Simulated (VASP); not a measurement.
The system is HfSc.

```
Hf Sc
1.0
     3.24012    0.00000    0.00000
    -1.62006    2.80603    0.00000
     0.00000    0.00000    5.10413
Hf Sc
1 1
Direct
  0.65244 0.31179 0.45760
  0.34756 0.68821 0.04240
```

The cell comes from a database or a generator and needn't be the stable form of this composition.

The cell isn't the ideal one: atom 1 moved 0.45 Å.

| Quantity | Value |
| --- | --- |
| Program | VASP 6.6.1 |
| Task | relaxation of cell and atoms |
| Functional | r2SCAN |
| Potentials or basis | VASP PAW PBE potentials, release 64 (Hf_pv, Sc_sv) |
| Cutoff | 600 eV |
| k mesh | 7 × 7 × 4 |
| Occupations | methfessel-paxton, width 0.1 eV |
| Spin | no spin polarisation |

At the start: pressure 4.5 GPa; volume 23.20 Å³/atom.

**Question.** Where does the relaxation end?

**Answer.** Over 17 steps the energy falls by 233.9 meV/atom and the volume is 23.22 Å³/atom (+0.1 %); space group P-6m2 (No. 187, to 0.05 Å).

The path:
```csv
step,energy change (eV),largest force (eV/Å),pressure (GPa),volume (Å³)
1,0.0000,2.5916,4.54,46.41
2,-0.3131,0.2427,-5.70,50.87
3,-0.3310,0.4924,-4.12,49.91
4,-0.4053,0.3528,0.88,46.34
5,-0.4055,0.3450,1.22,46.14
6,-0.4402,0.3133,1.04,46.08
7,-0.4596,0.1561,0.63,45.95
8,-0.4603,0.1346,0.66,45.97
9,-0.4651,0.0627,-0.75,46.75
10,-0.4655,0.0776,-0.47,46.58
11,-0.4665,0.0409,0.25,46.19
12,-0.4666,0.0481,0.13,46.27
13,-0.4671,0.0366,0.05,46.32
14,-0.4677,0.0121,-0.07,46.43
15,-0.4678,0.0052,0.10,46.34
16,-0.4678,0.0071,0.07,46.35
17,-0.4678,0.0031,-0.05,46.44
```

Final structure:
```xyz
2
Lattice="3.2319 -0.0003 0.0003 -1.6162 2.8001 0.0005 0.0012 0.0033 5.1316" Properties=species:S:1:pos:R:3 pbc="T T T"
Hf    1.6162    0.9340    2.5660
Sc    0.0002    1.8675    0.0005
```

Caveat: the PAW data sets were made with another functional, which shifts forces and pressure a little.

Time and hardware: the r2SCAN cell relaxation behind this (2 atoms in its input) took 39 min on one MPI rank of Intel Xeon Platinum 8488C (Sapphire Rapids). The command was `mpirun -np 1 vasp_std > vasp.out`. The host was shared with other jobs, which can slow a run.
